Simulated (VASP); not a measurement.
# LaNi2As2: structure and properties in VASP, part 9 of 15

Aim: relax LaNi2As2 with PBEsol + U, compute its properties on that cell and hold them against experiment. The start is a computed cell from the Materials Project.

VASP 6.6.1, plane waves and PAW; the level of theory is named at each step.

Still holding for the runs below: This run allows spin, but its moments start at zero, where symmetry between the spins tends to hold them, which is where the search above led. Its electron count is odd, so without a moment it is a metal by construction. A U on the itinerant d states of such a compound is hard to justify; it moves the bands at the Fermi level.

So far. Step 9 (Second relaxation): It ends with a largest force of 0.002 eV/Å and a pressure of 0.02 GPa. The volume moved by only 0.08 %, so the volume is settled. Step 10 (Density, ELF and potential (PBEsol + U)): In this run the pressure is -0.04 GPa, small enough to go on; single stress components reach 0.11 GPa.

### Step 11. Band structure (PBEsol + U)

Level of this step: PBEsol, DFT+U (Ni d 4 eV), zero-moment start; plane waves and PAW (La, Ni, As) (VASP).

Levels along the symmetry lines show where the bands peak and cross; KPOINTS_OPT computes them in the converged potential.

The input, INCAR:

```
SYSTEM = LaNi2As2
PREC = Accurate
ENCUT = 400
EDIFF = 1E-06
NELM = 150
ISMEAR = 1
SIGMA = 0.2
LREAL = .FALSE.
ALGO = Normal
GGA = PS
NBANDS = 38
ISPIN = 2
MAGMOM = 0 -0 -0 0 0
LDAU = .TRUE.
LDAUTYPE = 2
LDAUL = -1 2 -1
LDAUU = 0 4 0
LDAUJ = 0 0 0
LDAUPRINT = 1
LASPH = .TRUE.
LMAXMIX = 6
AMIX = 0.2
BMIX = 1E-04
AMIX_MAG = 0.8
BMIX_MAG = 1E-04
LORBIT = 11
LWAVE = .FALSE.
LCHARG = .FALSE.
KPAR = 8
```

The input, POSCAR:

```
LaNi2As2
1.0
   -2.0421749731      2.0421749731      4.8893766889
    2.0421749731     -2.0421749731      4.8893766889
    2.0421749731      2.0421749731     -4.8893766889
La Ni As
1 2 2
Direct
    0.0000000000      0.0000000000      0.0000000000
    0.2500000000      0.7500000000      0.5000000000
    0.7500000000      0.2500000000      0.5000000000
    0.6364133079      0.6364133079      0.0000000000
    0.3635866921      0.3635866921      0.0000000000
```

The input, KPOINTS:

```
Automatic mesh
0
Gamma
8 8 8
0 0 0
```

The input, KPOINTS_OPT:

```
Line mode
16
Line-mode
Reciprocal
  0.00000000   0.00000000   0.00000000 GAMMA
  0.50000000  -0.50000000   0.00000000 X

  0.50000000  -0.50000000   0.00000000 X
  0.50000000  -0.50000000   0.08722659 Y

  0.50000000  -0.50000000   0.08722659 Y
  0.29361330  -0.29361330   0.29361330 S

  0.29361330  -0.29361330   0.29361330 S
  0.00000000   0.00000000   0.00000000 GAMMA

  0.00000000   0.00000000   0.00000000 GAMMA
  0.50000000   0.50000000  -0.50000000 Z

  0.50000000   0.50000000  -0.50000000 Z
  0.70638670   0.29361330  -0.29361330 S1

  0.70638670   0.29361330  -0.29361330 S1
  0.50000000   0.00000000   0.00000000 N

  0.50000000   0.00000000   0.00000000 N
  0.75000000  -0.25000000  -0.25000000 P

  0.75000000  -0.25000000  -0.25000000 P
  0.91277341   0.08722659  -0.50000000 Y1

  0.91277341   0.08722659  -0.50000000 Y1
  0.50000000   0.50000000  -0.50000000 Z

  0.50000000  -0.50000000   0.00000000 X
  0.75000000  -0.25000000  -0.25000000 P
```

PAW data sets: La, Ni and As (PBE family, release 64).

Started as:

```bash
$ mpirun -np 8 vasp_std
```

The log of the run:

```text
[... set-up lines as in an earlier step ...]
 entering main loop
       N       E                     dE             d eps       ncg     rms          rms(c)
DAV:   1     0.276490791066E+03    0.27649E+03   -0.12992E+04  9980   0.123E+03
DAV:   2     0.598035274246E+01   -0.27051E+03   -0.23864E+03  9050   0.244E+02
DAV:   3    -0.270268580033E+02   -0.33007E+02   -0.31057E+02 10138   0.102E+02
DAV:   4    -0.288372297287E+02   -0.18104E+01   -0.17863E+01 14062   0.220E+01
DAV:   5    -0.289088784861E+02   -0.71649E-01   -0.71487E-01 13506   0.390E+00    0.145E+01
DAV:   6    -0.283962540315E+02    0.51262E+00   -0.87091E+00 13104   0.386E+01    0.930E+00
DAV:   7    -0.276667457973E+02    0.72951E+00   -0.17636E+00 12914   0.192E+01    0.608E+00
DAV:   8    -0.276738136959E+02   -0.70679E-02   -0.68528E-01 16264   0.703E+00    0.322E+00
DAV:   9    -0.275839164296E+02    0.89897E-01   -0.23698E-01 14566   0.568E+00    0.112E+00
DAV:  10    -0.275743502170E+02    0.95662E-02   -0.36035E-02 13466   0.119E+00    0.680E-01
DAV:  11    -0.275739918905E+02    0.35833E-03   -0.10216E-02 16890   0.753E-01    0.255E-01
DAV:  12    -0.275742844070E+02   -0.29252E-03   -0.26611E-03 13860   0.256E-01    0.173E-01
DAV:  13    -0.275747284995E+02   -0.44409E-03   -0.16585E-03 14660   0.229E-01    0.610E-02
DAV:  14    -0.275747565084E+02   -0.28009E-04   -0.23077E-04 14654   0.700E-02    0.537E-02
DAV:  15    -0.275747944386E+02   -0.37930E-04   -0.12304E-04 14498   0.510E-02    0.380E-02
DAV:  16    -0.275748150525E+02   -0.20614E-04   -0.15193E-04 15670   0.878E-02    0.180E-02
DAV:  17    -0.275748134616E+02    0.15909E-05   -0.27429E-05 16012   0.318E-02    0.135E-02
DAV:  18    -0.275748125529E+02    0.90876E-06   -0.34493E-06 12078   0.156E-02
   1 F= -.27574813E+02 E0= -.27575842E+02  d E =0.308797E-02  mag=    -0.0000
 Start KPOINTS_OPT (optional k-point list driver)
k-point batch [1-59\176]
       N       E                     dE             ncg
DAV:   1     0.225578853580E+05   -0.32376E+05     9958
DAV:   2     0.680797915095E+04   -0.15750E+05     9002
DAV:   3     0.491417365016E+04   -0.18938E+04    10308
DAV:   4     0.481737611174E+04   -0.96798E+02    14094
DAV:   5     0.481388382244E+04   -0.34923E+01    13068
DAV:   6     0.481375463571E+04   -0.12919E+00    14084
DAV:   7     0.481375169116E+04   -0.29446E-02    12946
DAV:   8     0.481375155511E+04   -0.13605E-03    13138
DAV:   9     0.481375154766E+04   -0.74581E-05     8264
DAV:  10     0.481375154702E+04   -0.63332E-06     7052
[...]
k-point batch [119-176\176]
       N       E                     dE             ncg
DAV:   1     0.228131578028E+05   -0.43583E+05     9832
DAV:   2     0.758488904157E+04   -0.15228E+05     8894
DAV:   3     0.578985860899E+04   -0.17950E+04    10122
DAV:   4     0.569711229675E+04   -0.92746E+02    13900
DAV:   5     0.569395316039E+04   -0.31591E+01    12786
DAV:   6     0.569382427107E+04   -0.12889E+00    13748
DAV:   7     0.569382137929E+04   -0.28918E-02    12598
DAV:   8     0.569382122039E+04   -0.15890E-03    12580
DAV:   9     0.569382121225E+04   -0.81455E-05     8352
DAV:  10     0.569382121152E+04   -0.72945E-06     6766
```

Wall time 3.5 min (8 MPI ranks of Intel Xeon Platinum 8259CL at 2.50GHz (Skylake/Cascade Lake), shared host); peak memory 4.4 GiB.

Parts of OUTCAR (step 11):

```text
   k-points           NKPTS =     59   k-points in BZ     NKDIM =     59   number of bands    NBANDS=     38

   NELECT =      41.0000    total number of electrons

atom =   2  type =  2  l = 2

 onsite density matrix

spin component  1

  0.9232 -0.0000 -0.0000 -0.0000  0.0000
 -0.0000  0.8639  0.0000  0.0000  0.0000
 -0.0000  0.0000  0.8785  0.0000 -0.0000
 -0.0000  0.0000  0.0000  0.8639  0.0000
  0.0000  0.0000 -0.0000  0.0000  0.8479

spin component  2

 occupancies and eigenvectors

  o =  0.8479  v =  0.0000  0.0000 -0.0000 -0.0000 -1.0000  0.0000  0.0000  0.0000  0.0000  0.0000      0.0000  0.0000  0.0000  0.0000  0.0000  0.0000  0.0000  0.0000  0.0000  0.0000
  o =  0.8479  v =  0.0000  0.0000  0.0000  0.0000  0.0000  0.0000  0.0000 -0.0000 -0.0000 -1.0000      0.0000  0.0000  0.0000  0.0000  0.0000  0.0000  0.0000  0.0000  0.0000  0.0000
  o =  0.8639  v =  0.0000  0.2642  0.0000 -0.9645  0.0000  0.0000  0.0000  0.0000  0.0000  0.0000      0.0000  0.0000  0.0000  0.0000  0.0000  0.0000  0.0000  0.0000  0.0000  0.0000
  o =  0.8639  v =  0.0000  0.9645 -0.0000  0.2642  0.0000  0.0000  0.0000  0.0000  0.0000  0.0000      0.0000  0.0000  0.0000  0.0000  0.0000  0.0000  0.0000  0.0000  0.0000  0.0000
  o =  0.8639  v =  0.0000  0.0000  0.0000  0.0000  0.0000  0.0000  0.1998  0.0000 -0.9798  0.0000      0.0000  0.0000  0.0000  0.0000  0.0000  0.0000  0.0000  0.0000  0.0000  0.0000
  o =  0.8639  v =  0.0000  0.0000  0.0000  0.0000  0.0000  0.0000  0.9798 -0.0000  0.1998  0.0000      0.0000  0.0000  0.0000  0.0000  0.0000  0.0000  0.0000  0.0000  0.0000  0.0000
  o =  0.8785  v =  0.0000  0.0000  0.0000  0.0000  0.0000  0.0000 -0.0000  1.0000  0.0000 -0.0000      0.0000  0.0000  0.0000  0.0000  0.0000  0.0000  0.0000  0.0000  0.0000  0.0000
  o =  0.8785  v =  0.0000 -0.0000  1.0000  0.0000 -0.0000  0.0000  0.0000  0.0000  0.0000  0.0000      0.0000  0.0000  0.0000  0.0000  0.0000  0.0000  0.0000  0.0000  0.0000  0.0000
  o =  0.9232  v =  0.0000  0.0000  0.0000  0.0000  0.0000  1.0000  0.0000  0.0000  0.0000  0.0000      0.0000  0.0000  0.0000  0.0000  0.0000  0.0000  0.0000  0.0000  0.0000  0.0000
  o =  0.9232  v =  1.0000  0.0000  0.0000  0.0000  0.0000  0.0000  0.0000  0.0000  0.0000  0.0000      0.0000  0.0000  0.0000  0.0000  0.0000  0.0000  0.0000  0.0000  0.0000  0.0000

atom =   3  type =  2  l = 2

 onsite density matrix

spin component  1

  0.9232 -0.0000 -0.0000 -0.0000 -0.0000
 -0.0000  0.8639  0.0000  0.0000 -0.0000
 -0.0000  0.0000  0.8785 -0.0000 -0.0000
 -0.0000  0.0000 -0.0000  0.8639  0.0000
 -0.0000 -0.0000 -0.0000  0.0000  0.8479

spin component  2

 occupancies and eigenvectors

  o =  0.8479  v =  0.0000  0.0000  0.0000  0.0000  1.0000  0.0000  0.0000  0.0000  0.0000  0.0000      0.0000  0.0000  0.0000  0.0000  0.0000  0.0000  0.0000  0.0000  0.0000  0.0000
  o =  0.8479  v =  0.0000  0.0000  0.0000  0.0000  0.0000  0.0000  0.0000 -0.0000  0.0000  1.0000      0.0000  0.0000  0.0000  0.0000  0.0000  0.0000  0.0000  0.0000  0.0000  0.0000
  o =  0.8639  v =  0.0000 -0.0290  0.0000 -0.9996  0.0000  0.0000  0.0000  0.0000  0.0000  0.0000      0.0000  0.0000  0.0000  0.0000  0.0000  0.0000  0.0000  0.0000  0.0000  0.0000
  o =  0.8639  v =  0.0000  0.9996  0.0000 -0.0290 -0.0000  0.0000  0.0000  0.0000  0.0000  0.0000      0.0000  0.0000  0.0000  0.0000  0.0000  0.0000  0.0000  0.0000  0.0000  0.0000
  o =  0.8639  v =  0.0000  0.0000  0.0000  0.0000  0.0000  0.0000  0.1378  0.0000 -0.9905  0.0000      0.0000  0.0000  0.0000  0.0000  0.0000  0.0000  0.0000  0.0000  0.0000  0.0000
  o =  0.8639  v =  0.0000  0.0000  0.0000  0.0000  0.0000  0.0000  0.9905  0.0000  0.1378 -0.0000      0.0000  0.0000  0.0000  0.0000  0.0000  0.0000  0.0000  0.0000  0.0000  0.0000
  o =  0.8785  v =  0.0000  0.0000  0.0000  0.0000  0.0000  0.0000 -0.0000  1.0000  0.0000  0.0000      0.0000  0.0000  0.0000  0.0000  0.0000  0.0000  0.0000  0.0000  0.0000  0.0000
  o =  0.8785  v =  0.0000 -0.0000  1.0000  0.0000 -0.0000  0.0000  0.0000  0.0000  0.0000  0.0000      0.0000  0.0000  0.0000  0.0000  0.0000  0.0000  0.0000  0.0000  0.0000  0.0000
  o =  0.9232  v =  0.0000  0.0000  0.0000  0.0000  0.0000  1.0000  0.0000  0.0000  0.0000  0.0000      0.0000  0.0000  0.0000  0.0000  0.0000  0.0000  0.0000  0.0000  0.0000  0.0000
  o =  0.9232  v =  1.0000  0.0000  0.0000  0.0000  0.0000  0.0000  0.0000  0.0000  0.0000  0.0000      0.0000  0.0000  0.0000  0.0000  0.0000  0.0000  0.0000  0.0000  0.0000  0.0000

 E-fermi :   9.2310

 spin component 1
 k-point     1 :       0.0000    0.0000    0.0000
  band No.  band energies     occupation
    ...
     16       7.3583      1.00000
     17       7.3583      1.00000
     18       7.4242      1.00000
     19       7.7748      1.00000
     20       8.3573      1.00000
     21       9.7328     -0.00111
     22       9.7328     -0.00111
     23      11.0304     -0.00000
     24      11.7851     -0.00000
     25      11.8950     -0.00000
    ...

 k-point     2 :       0.1250    0.0000   -0.0000
  band No.  band energies     occupation
    ...
     16       7.2561      1.00000
     17       7.3380      1.00000
     18       7.3463      1.00000
     19       7.9614      1.00000
     20       8.3284      1.00000
     21       9.4982     -0.03383
     22       9.8122     -0.00016
     23      11.2564     -0.00000
     24      11.7826     -0.00000
     25      11.8955     -0.00000
    ...

  Total        0.0023717      0.0023717     -0.0512725      0.0000000      0.0000000      0.0000000
  in kB        0.0465874      0.0465874     -1.0071537      0.0000000      0.0000000      0.0000000
  external PRESSURE =      -0.3046596 kB  Pullay stress =       0.0000000 kB

 POSITION                                       TOTAL-FORCE (eV/Angst)
 -----------------------------------------------------------------------------------
      0.00000      0.00000      0.00000         0.000000      0.000000     -0.000000
      2.04217      0.00000      2.44469         0.000000      0.000000     -0.000000
      0.00000      2.04217      2.44469         0.000000      0.000000      0.000000
      0.00000      0.00000      6.22333        -0.000000     -0.000000      0.001895
      0.00000      0.00000      3.55542        -0.000000     -0.000000     -0.001895
 -----------------------------------------------------------------------------------
    total drift:                                0.000000     -0.000000     -0.000000

  FREE ENERGIE OF THE ION-ELECTRON SYSTEM (eV)
  ---------------------------------------------------
  free  energy   TOTEN  =       -27.5748125529 eV

  energy  without entropy=      -27.5779005263  energy(sigma->0) =      -27.57584188

 magnetization (x)
# of ion       s       p       d       f       tot
--------------------------------------------------
    1        0.000  -0.000  -0.000  -0.000  -0.000
    2       -0.000  -0.000  -0.000   0.000  -0.000
    3       -0.000  -0.000  -0.000   0.000  -0.000
    4       -0.000   0.000   0.000   0.000   0.000
    5       -0.000   0.000   0.000   0.000   0.000
--------------------------------------------------
tot          0.000  -0.000  -0.000  -0.000  -0.000

[... 8 parts as in an earlier step ...]

[... 8 further parts left out ...]
```

Spin-orbit coupling is off here; it can split and shift levels that hold much weight on La by tenths of an eV or more.

Numbers from this step:

* SCF cycles: 18
* bands: 38
* pressure: -0.03047 GPa

Both spin channels agree. The electronic bands at the labelled points (eV, zero at the Fermi level; # counts the bands kept in this run):

```tsv
point	#12	#13	#14	#15	#16	#17	#18	#19
Γ	-1.81	-1.46	-0.87	0.50	0.50	1.80	2.55	2.66
0.47 of the way	-1.92	-1.17	-0.96	-0.71	1.94	2.23	2.49	2.56
X	-1.92	-1.21	-1.17	-1.17	0.47	2.25	2.44	2.58
0.53 of the way	-1.74	-1.25	-1.17	-1.15	0.49	2.25	2.43	2.57
Y	-1.50	-1.30	-1.16	-1.11	0.55	2.24	2.40	2.54
0.47 of the way	-1.25	-1.12	-0.79	-0.50	1.03	2.03	2.20	2.34
S	-0.92	-0.81	-0.65	0.85	1.68	1.70	2.01	2.20
0.53 of the way	-1.96	-1.09	-0.77	-0.32	1.24	2.17	2.55	2.58
Γ	-1.81	-1.46	-0.87	0.50	0.50	1.80	2.55	2.66
0.53 of the way	-1.49	-1.46	-0.31	1.07	1.07	1.93	2.25	2.57
Z	-1.42	-0.04	-0.01	0.67	1.92	1.92	2.04	2.14
0.47 of the way	-0.98	0.08	0.27	0.54	1.24	1.68	1.72	2.17
S1	-0.92	-0.81	-0.65	0.85	1.68	1.70	2.01	2.20
0.47 of the way	-1.48	-0.82	-0.27	0.68	1.06	1.97	2.12	2.47
N	-1.82	-0.86	0.24	0.46	0.63	1.95	2.20	2.39
0.47 of the way	-1.72	-0.93	-0.76	-0.70	0.54	2.32	2.39	2.41
P	-1.55	-1.55	-1.16	-1.16	0.15	2.36	2.36	2.58
0.47 of the way	-1.68	-1.35	-1.17	-1.15	0.31	2.29	2.41	2.57
Y1	-1.50	-1.30	-1.16	-1.11	0.55	2.24	2.40	2.54
0.47 of the way	-1.13	-0.50	-0.15	0.01	1.01	1.50	1.71	2.27
Z	-1.42	-0.04	-0.01	0.67	1.92	1.92	2.04	2.14
jump to X	-1.92	-1.21	-1.17	-1.17	0.47	2.25	2.44	2.58
0.47 of the way	-1.82	-1.30	-1.17	-1.16	0.32	2.28	2.42	2.58
P	-1.55	-1.55	-1.16	-1.16	0.15	2.36	2.36	2.58
```

Of the projections kept (La, Ni, As), the largest for each band there, as a share of the weight inside these atoms' spheres; weight between the spheres isn't counted:

```tsv
point	#12	#13	#14	#15	#16	#17	#18	#19
Γ	Ni 0.99	Ni 1.00	La 0.78	Ni 0.47	Ni 0.47	La 0.64	La 0.99	La 0.99
X	Ni 0.78	Ni 0.73	Ni 0.95	Ni 0.96	As 0.54	La 0.94	La 0.99	La 0.99
Y	Ni 0.81	Ni 0.77	Ni 0.95	Ni 0.93	As 0.49	La 0.93	La 0.98	La 0.98
S	Ni 0.78	Ni 0.78	Ni 0.73	Ni 0.52	La 0.43	La 0.67	La 0.47	La 0.82
Γ	Ni 0.99	Ni 1.00	La 0.78	Ni 0.47	Ni 0.47	La 0.64	La 0.99	La 0.99
Z	Ni 0.88	Ni 0.39	Ni 0.70	Ni 0.51	Ni 0.55	Ni 0.55	La 0.92	Ni 0.68
```

There is no gap at this level.

(Part 9 of 15 ends here.)

[Lines on the potential files, build, host, timing and source positions are cut from VASP's logs without a mark.]

[Logs are printed without paths, hosts, clocks, repeated set-up lines and the standing remarks that a program may print on its own settings, such as how far it seeks lower states.]

[Hosts, paths, dates, database ids (printed as entryN), source tags and the programs' standing remarks are cut or masked in the printed files.]

[A measured line is paired with the nearest computed mode of its activity, which favours agreement.]

[In band tables of VASP the shares of atoms and orbitals are scaled to a sum of 1 inside the atoms' spheres.]
